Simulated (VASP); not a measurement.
# Ta2O5 (C2) in VASP: a series of runs

Ta2O5 is run at these levels: r2SCAN; tasks: single point.

Program: VASP 6.6.1. These are calculated values, not measurements. Logs are shortened: lines on timing, memory, paths and dates and some standing lists are left out, and cuts for length are marked.

**1. The cell of the first run**

The structure is monoclinic, space group C2 (No. 5). The conventional cell has a = 5.938 Å, b = 5.206 Å, c = 5.748 Å, α = 90.00°, β = 117.85°, γ = 90.00°. Ta (site symmetry 1) has 7 O at 1.88 to 2.34 Å within 2.5 Å. Within 2.6 Å of O (site symmetry 1) lie 3 Ta at 1.93 to 2.32 Å and 5 O at 2.26 to 2.51 Å. Within 2.6 Å of O (site symmetry 1) lie 2 Ta at 1.88 to 1.97 Å and 4 O at 2.33 to 2.60 Å. Within 2.8 Å of O (site symmetry 2) lie 4 Ta at 2.14 to 2.34 Å and 6 O at 2.28 to 2.60 Å.

**2. Single point, r2SCAN (strain -0.0150 x Voigt [1, -1, 0, 0, 0, 0])**

File POSCAR:

```
Ta2O5
1.0
    2.9688506320     -2.6031194617      0.0080547645
    2.9688506320      2.6031194617      0.0080547645
   -2.6995044209      0.0000000000      5.0749196123
Ta O
2 5
Direct
    0.2283136835      0.1530344410      0.2937755656
    0.8469655590      0.7716863165      0.7062244344
    0.6330858335      0.2167974832      0.6478207565
    0.2364297572      0.1138242488      0.9596519125
    0.2768258988      0.7231741012      0.5000000000
    0.8861757512      0.7635702428      0.0403480875
    0.7832025168      0.3669141665      0.3521792435
```

File INCAR.step1:

```
PREC = Accurate ; ENCUT = 770
ISMEAR = 0 ; SIGMA = 0.05
LREAL = F ; LASPH = T
NELM = 120 ; NBANDS = 37
GGA = PE ; ALGO = Normal
EDIFF = 1E-5 ; LWAVE = T
LCHARG = F ; GGA_COMPAT = F
```

File INCAR.step2:

```
PREC = Accurate ; ENCUT = 770
EDIFF = 1E-6 ; ISMEAR = 0
SIGMA = 0.05 ; LREAL = F
LASPH = T ; NELM = 120
ALGO = Normal ; ISIF = 2
LWAVE = F ; LCHARG = T
METAGGA = R2SCAN ; LMIXTAU = T
LELF = T ; LVHAR = T
NBANDS = 37 ; ISTART = 1
GGA_COMPAT = F
```

File KPOINTS:

```
Automatic mesh
0
Gamma
  6 6 6
```

Potentials or basis: VASP PAW PBE potentials, release 64 (Ta_sv_GW, O).

Run with:

```sh
$ cat potpaw_PBE.64/Ta_sv_GW/POTCAR potpaw_PBE.64/O/POTCAR > POTCAR
$ cp INCAR.step1 INCAR
$ mpirun -np 1 vasp_std > vasp.out
$ cp INCAR.step2 INCAR
$ mpirun -np 1 vasp_std > vasp.out
```

OUTCAR:

```text
PREC = Accurate
   ENCUT = 770
   EDIFF = 1E-6
   ISMEAR = 0
   LREAL = F
   LASPH = T
   NELM = 120
   ISIF = 2
   METAGGA = R2SCAN
   ISTART = 1

 ion  position               nearest neighbor table
   1  0.228  0.153  0.294-   4 1.88   7 1.93   6 1.97   3 2.05   5 2.14   7 2.32   5 2.34   2 3.06

   2  0.847  0.772  0.706-   6 1.88   3 1.93   4 1.97   7 2.05   5 2.14   3 2.32   5 2.34   1 3.06

   3  0.633  0.217  0.648-   2 1.93   1 2.05   2 2.32
   4  0.236  0.114  0.960-   1 1.88   2 1.97
   5  0.277  0.723  0.500-   2 2.14   1 2.14   2 2.34   1 2.34
   6  0.886  0.764  0.040-   2 1.88   1 1.97
   7  0.783  0.367  0.352-   1 1.93   2 2.05   1 2.32

  LATTYP: Found a base centered monoclinic cell.
 ALAT       =     5.9377231173
 B/A-ratio  =     0.8768072914
 C/A-ratio  =     0.9680863500
 COS(beta)  =    -0.4672266803

  Lattice vectors:

 A1 = (   2.9688506320,  -2.6031194617,   0.0080547645)
 A2 = (   2.9688506320,   2.6031194617,   0.0080547645)
 A3 = (  -2.6995044209,   0.0000000000,   5.0749196123)

Analysis of symmetry for initial positions (statically):
=====================================================================
 Subroutine PRICEL returns:
 Original cell was already a primitive cell.

 Routine SETGRP: Setting up the symmetry group for a
 base centered monoclinic supercell.

 Subroutine GETGRP returns: Found  2 space group operations
 (whereof  2 operations were pure point group operations)
 out of a pool of  4 trial point group operations.

The static configuration has the point symmetry C_2 .

Analysis of symmetry for dynamics (positions and initial velocities):
=====================================================================
 Subroutine PRICEL returns:
 Original cell was already a primitive cell.

 Routine SETGRP: Setting up the symmetry group for a
 base centered monoclinic supercell.

 Subroutine GETGRP returns: Found  2 space group operations
 (whereof  2 operations were pure point group operations)
 out of a pool of  4 trial point group operations.

The dynamic configuration has the point symmetry C_2 .

 Subroutine INISYM returns: Found  2 space group operations
 (whereof  2 operations are pure point group operations),
 and found     1 'primitive' translations

----------------------------------------------------------------------------------------

                                     Primitive cell

  volume of cell :      78.5539

  direct lattice vectors                    reciprocal lattice vectors
[... 103 lines left out ...]
   ISIF   =      2    stress and relaxation
   ISYM   =      2    0-nonsym 1-usesym 2-fastsym
   POTIM  = 0.5000    time-step for ionic-motion
   TEBEG  =    0.0;   TEEND  =   0.0 temperature during run
   PSTRESS=    0.0 pullay stress
   NELECT =      56.0000    total number of electrons
   NUPDOWN=      -1.0000    fix difference up-down
   EMIN   =  10.00;   EMAX   =-10.00  energy-range for DOS
   EFERMI =   0.00;   METHOD = LEGACY
   ISMEAR =     0;   SIGMA  =   0.05  broadening in eV -4-tet -1-fermi 0-gaus
   EFERMI_NEDOS =   21; number of points for ismear=-14 and -15
   IALGO  =     38    algorithm
   IMIX   =      4    mixing-type and parameters
     AMIX     =   0.40;   BMIX     =  1.00
     AMIX_MAG =   1.60;   BMIX_MAG =  1.00
  volume/ion in A,a.u.               =      11.22        75.73
  Fermi-wavevector in a.u.,A,eV,Ry     =   1.462452  2.763633 29.099664  2.138765
  Thomas-Fermi vector in A             =   2.578663
   LORBIT       =      0    0 simple, 1 ext, 2 COOP (PROOUT), +10 PAW based schemes
   METAGGA = R2SCAN    functional components
   LHFCALC =     F    Hartree Fock is set to
   AEXX    =    0.0000 exact exchange contribution
   IVDW    =     0    specifies the selected vdW correction
   LEPSILON=     F    determine dielectric tensor
   LRPA    =     F    only Hartree local field effects (RPA)
 non-spin polarized calculation
 Gauss-broadening in eV      SIGMA  =   0.05
  energy-cutoff  :      770.00
  volume of cell :       78.55
 maximum number of plane-waves:      3854
   NGX = 17   NGY = 17   NGZ = 27

 number of electron      56.0000000 magnetization

 Free energy of the ion-electron system (eV)
  ---------------------------------------------------
  ext. energy  EPLUGINS =         0.00000000
  ---------------------------------------------------
  free energy    TOTEN  =      -150.94777903 eV

  energy without entropy =     -150.94777903  energy(sigma->0) =     -150.94777903

 E-fermi :   5.6232     XC(G=0): -12.2696

 val. band max:        5.2258743788   @ k =   0.0000   0.0000   0.0000
 cond. band min:       8.0088954995   @ k =   0.5000   0.0000   0.0000
 fundamental gap:      2.7830211207
 Fermi energy:         5.6231950557

 k-point     1 :       0.0000    0.0000    0.0000
  band No.  band energies     occupation
      1     -64.9157      2.00000
      2     -64.8900      2.00000
      3     -30.9739      2.00000
      4     -30.7611      2.00000
      5     -30.6267      2.00000
      6     -30.6200      2.00000
[... 949 lines left out ...]
     36      12.4437      0.00000
     37      12.9363      0.00000

 [... further k-points ...]

------------------------ aborting loop because EDIFF is reached ----------------------------------------

  FORCE on cell =-STRESS in cart. coord.  units (eV):
  Direction    XX          YY          ZZ          XY          YZ          ZX
  --------------------------------------------------------------------------------------
  -------------------------------------------------------------------------------------
  Total        2.4689512     -2.0574708      1.0988537      0.0000000      0.0000000      0.1364757
  in kB       50.3564573    -41.9639486     22.4120996      0.0000000      0.0000000      2.7835431
  external PRESSURE =      10.2682028 kB  Pullay stress =       0.0000000 kB

 VOLUME and BASIS-vectors are now :
 -----------------------------------------------------------------------------
  energy-cutoff  :      770.00
  volume of cell :       78.55
      direct lattice vectors                 reciprocal lattice vectors
     2.968850632 -2.603119462  0.008054765     0.168172641 -0.192077239  0.089456154
     2.968850632  2.603119462  0.008054765     0.168172641  0.192077239  0.089456154
    -2.699504421  0.000000000  5.074919612    -0.000533837  0.000000000  0.196763492

 POSITION                                       TOTAL-FORCE (eV/Angst)
 -----------------------------------------------------------------------------------
      0.33912     -0.19596      1.49396         0.043525      0.111958      0.482372
      2.89908     -0.19596      3.59707        -0.043525      0.111958     -0.482372
      0.77438     -1.08365      3.29448         0.169120     -0.038131      0.181845
     -1.55073     -0.31916      4.87298         0.595759      0.026593     -0.211399
      1.61910      1.16190      2.54551        -0.000000     -0.200842     -0.000000
      4.78893     -0.31916      0.21805        -0.595759      0.026593      0.211399
      2.46382     -1.08365      1.79655        -0.169120     -0.038131     -0.181845
 -----------------------------------------------------------------------------------
    total drift:                                0.000000     -0.000782      0.000000

  FREE ENERGIE OF THE ION-ELECTRON SYSTEM (eV)
  ---------------------------------------------------
  free  energy   TOTEN  =      -150.9477790298 eV

  energy  without entropy=     -150.9477790298  energy(sigma->0) =     -150.94777903
```

OUTCAR.step1:

```text
PREC = Accurate
   ENCUT = 770
   ISMEAR = 0
   LREAL = F
[... 1205 lines left out ...]
     -1.55073     -0.31916      4.87298         0.919334     -0.004477     -0.319180
      1.61910      1.16190      2.54551        -0.000000     -0.070028      0.000000
      4.78893     -0.31916      0.21805        -0.919334     -0.004477      0.319180
      2.46382     -1.08365      1.79655        -0.229703      0.081632     -0.314899
 -----------------------------------------------------------------------------------
    total drift:                               -0.000000     -0.001044      0.000000

  FREE ENERGIE OF THE ION-ELECTRON SYSTEM (eV)
  ---------------------------------------------------
  free  energy   TOTEN  =       -70.5651420291 eV

  energy  without entropy=      -70.5651420291  energy(sigma->0) =      -70.56514203
```

OSZICAR.step1:

```text
N       E                     dE             d eps       ncg     rms          rms(c)
DAV:   1     0.582898909730E+03    0.58290E+03   -0.42566E+04  5032   0.206E+03
DAV:   2    -0.459481350037E+02   -0.62885E+03   -0.61310E+03  6480   0.453E+02
DAV:   3    -0.887834723486E+02   -0.42835E+02   -0.42657E+02  6186   0.119E+02
DAV:   4    -0.899017822958E+02   -0.11183E+01   -0.11174E+01  7091   0.171E+01
DAV:   5    -0.899164882133E+02   -0.14706E-01   -0.14704E-01  6420   0.192E+00    0.715E+01
DAV:   6    -0.710994530781E+02    0.18817E+02   -0.82101E+01  5324   0.461E+01    0.139E+02
DAV:   7    -0.717194310219E+02   -0.61998E+00   -0.35244E+00  6296   0.973E+00    0.106E+02
DAV:   8    -0.711257048985E+02    0.59373E+00   -0.56214E+00  5322   0.116E+01    0.103E+02
DAV:   9    -0.707840582657E+02    0.34165E+00   -0.26462E+00  5613   0.926E+00    0.272E+02
DAV:  10    -0.710052999007E+02   -0.22124E+00   -0.18384E+00  5254   0.742E+00    0.379E+02
DAV:  11    -0.707611503776E+02    0.24415E+00   -0.15237E-01  5457   0.284E+00    0.275E+02
DAV:  12    -0.705982869720E+02    0.16286E+00   -0.22984E-01  5398   0.283E+00    0.163E+02
DAV:  13    -0.705723238597E+02    0.25963E-01   -0.65259E-02  6122   0.179E+00    0.757E+01
DAV:  14    -0.705646969599E+02    0.76269E-02   -0.23816E-02  5819   0.961E-01    0.155E+01
DAV:  15    -0.705655602595E+02   -0.86330E-03   -0.24935E-03  7635   0.285E-01    0.258E+00
DAV:  16    -0.705652843945E+02    0.27586E-03   -0.10883E-03  5961   0.210E-01    0.560E+00
DAV:  17    -0.705651419356E+02    0.14246E-03   -0.88365E-04  6100   0.165E-01    0.266E+00
DAV:  18    -0.705651420291E+02   -0.93482E-07   -0.44479E-05  5184   0.428E-02
   1 F= -.70565142E+02 E0= -.70565142E+02  d E =-.999275E-11
```

Run time: 9.7 min. Hardware: 1 thread of Intel Xeon 6975P-C (Granite Rapids), shared host; peak memory 0.47 GiB.

What came out:

```yaml
Free_energy: -150.9478 eV
Pressure: 1.0 GPa
Largest_force: 0.633 eV/Å
Band_gap_on_the_k_mesh: 2.78 eV (least direct gap 3.37 eV)
```

Forces in eV/Å, atoms in the order of the input:
```
Ta   0.044  0.112  0.482
Ta  -0.044  0.112 -0.482
O    0.169 -0.038  0.182
O    0.596  0.027 -0.211
O    0.000 -0.201  0.000
O   -0.596  0.027  0.211
O   -0.169 -0.038 -0.182
```

Caveat: the cell differs from its parent crystal (strain -0.0150 x Voigt [1, -1, 0, 0, 0, 0]); the stress differs along the axes, from -4 to 5 GPa; the PAW data sets were made with another functional, which shifts forces and pressure a little; spin-orbit coupling is left out, which moves the levels of the heavy elements. A k mesh can miss the band edges.

**3. Single point, r2SCAN (strain +0.0100 x Voigt [1, -1, 0, 0, 0, 0])**

Edit POSCAR of step 2 so:

```diff
@@ -2,5 +2,5 @@
 1.0
-    2.9688506320     -2.6031194617      0.0080547645
-    2.9688506320      2.6031194617      0.0080547645
-   -2.6995044209      0.0000000000      5.0749196123
+    3.0442021709     -2.5390032188      0.0080547645
+    3.0442021709      2.5390032188      0.0080547645
+   -2.7680197616      0.0000000000      5.0749196123
 Ta O
```

File INCAR.step1:

```
SYSTEM = Ta2O5
PREC = Accurate
ENCUT = 770
ISMEAR = 0
SIGMA = 0.05
LREAL = .False.
LASPH = .True.
NELM = 120
NBANDS = 37
GGA = PE
ALGO = Normal
EDIFF = 1E-5
LWAVE = .True.
LCHARG = .False.
GGA_COMPAT = .False.
```

File INCAR.step2:

```
SYSTEM = Ta2O5
PREC = Accurate
ENCUT = 770
EDIFF = 1E-6
ISMEAR = 0
SIGMA = 0.05
LREAL = .False.
LASPH = .True.
NELM = 120
ALGO = Normal
ISIF = 2
LWAVE = .False.
LCHARG = .False.
METAGGA = R2SCAN
LMIXTAU = .True.
NBANDS = 37
ISTART = 1
GGA_COMPAT = .False.
```

File KPOINTS:

```
regular mesh
0
Gamma
  6 6 6
  0 0 0
```

Potentials or basis: VASP PAW PBE potentials, release 64 (Ta_sv_GW, O).

Run with:

```sh
$ cat potpaw_PBE.64/Ta_sv_GW/POTCAR potpaw_PBE.64/O/POTCAR > POTCAR
$ cp INCAR.step1 INCAR
$ mpirun -np 1 vasp_std > vasp.out
$ cp INCAR.step2 INCAR
$ mpirun -np 1 vasp_std > vasp.out
```

It took 13 min on 1 thread of Intel Xeon 6975P-C (Granite Rapids), shared host; peak memory 0.48 GiB.

Results (log left out):

```yaml
Free_energy: -150.9646 eV
Pressure: 0.1 GPa
Largest_force: 0.278 eV/Å
Band_gap_on_the_k_mesh: 2.89 eV (least direct gap 3.35 eV)
```

Forces in eV/Å, atoms in the order of the input:
```
Ta   0.023 -0.175 -0.134
Ta  -0.023 -0.175  0.134
O   -0.029  0.133 -0.131
O   -0.274 -0.031  0.029
O    0.000  0.146  0.000
O    0.274 -0.031 -0.029
O    0.029  0.133  0.131
```

Stress tensor (GPa, compression positive):
```
-3.17  0.00 -0.27
 0.00  3.23  0.00
-0.27  0.00  0.17
```

Levels at points of the mesh, in eV from the valence-band top:
| k point | band 25 | band 26 | band 27 | band 28 | band 29 | band 30 | band 31 | band 32 |
| --- | --- | --- | --- | --- | --- | --- | --- | --- |
| (0.00, 0.00, 0.00) | -1.69 | -1.35 | -1.01 | -0.02 | 4.04 | 4.34 | 4.67 | 4.95 |
| (0.50, 0.00, 0.00) | -1.52 | -0.95 | -0.73 | -0.54 | 2.89 | 4.30 | 4.62 | 5.18 |
| (0.50, 0.50, 0.00) | -1.38 | -1.02 | -0.31 | -0.15 | 3.45 | 3.50 | 4.34 | 5.31 |
| (0.00, 0.00, 0.50) | -1.76 | -1.04 | -0.86 | -0.72 | 4.48 | 4.57 | 4.68 | 5.21 |
| (0.50, 0.00, 0.50) | -1.57 | -1.23 | -1.06 | -0.53 | 3.74 | 4.18 | 4.67 | 5.24 |
| (0.50, 0.50, 0.50) | -1.77 | -0.97 | -0.61 | 0.00 | 3.37 | 3.83 | 4.09 | 4.90 |

Caveat: the cell differs from its parent crystal (strain +0.0100 x Voigt [1, -1, 0, 0, 0, 0]); the stress differs along the axes, from -3 to 3 GPa; the PAW data sets were made with another functional, which shifts forces and pressure a little; spin-orbit coupling is left out, which moves the levels of the heavy elements. A k mesh can miss the band edges.
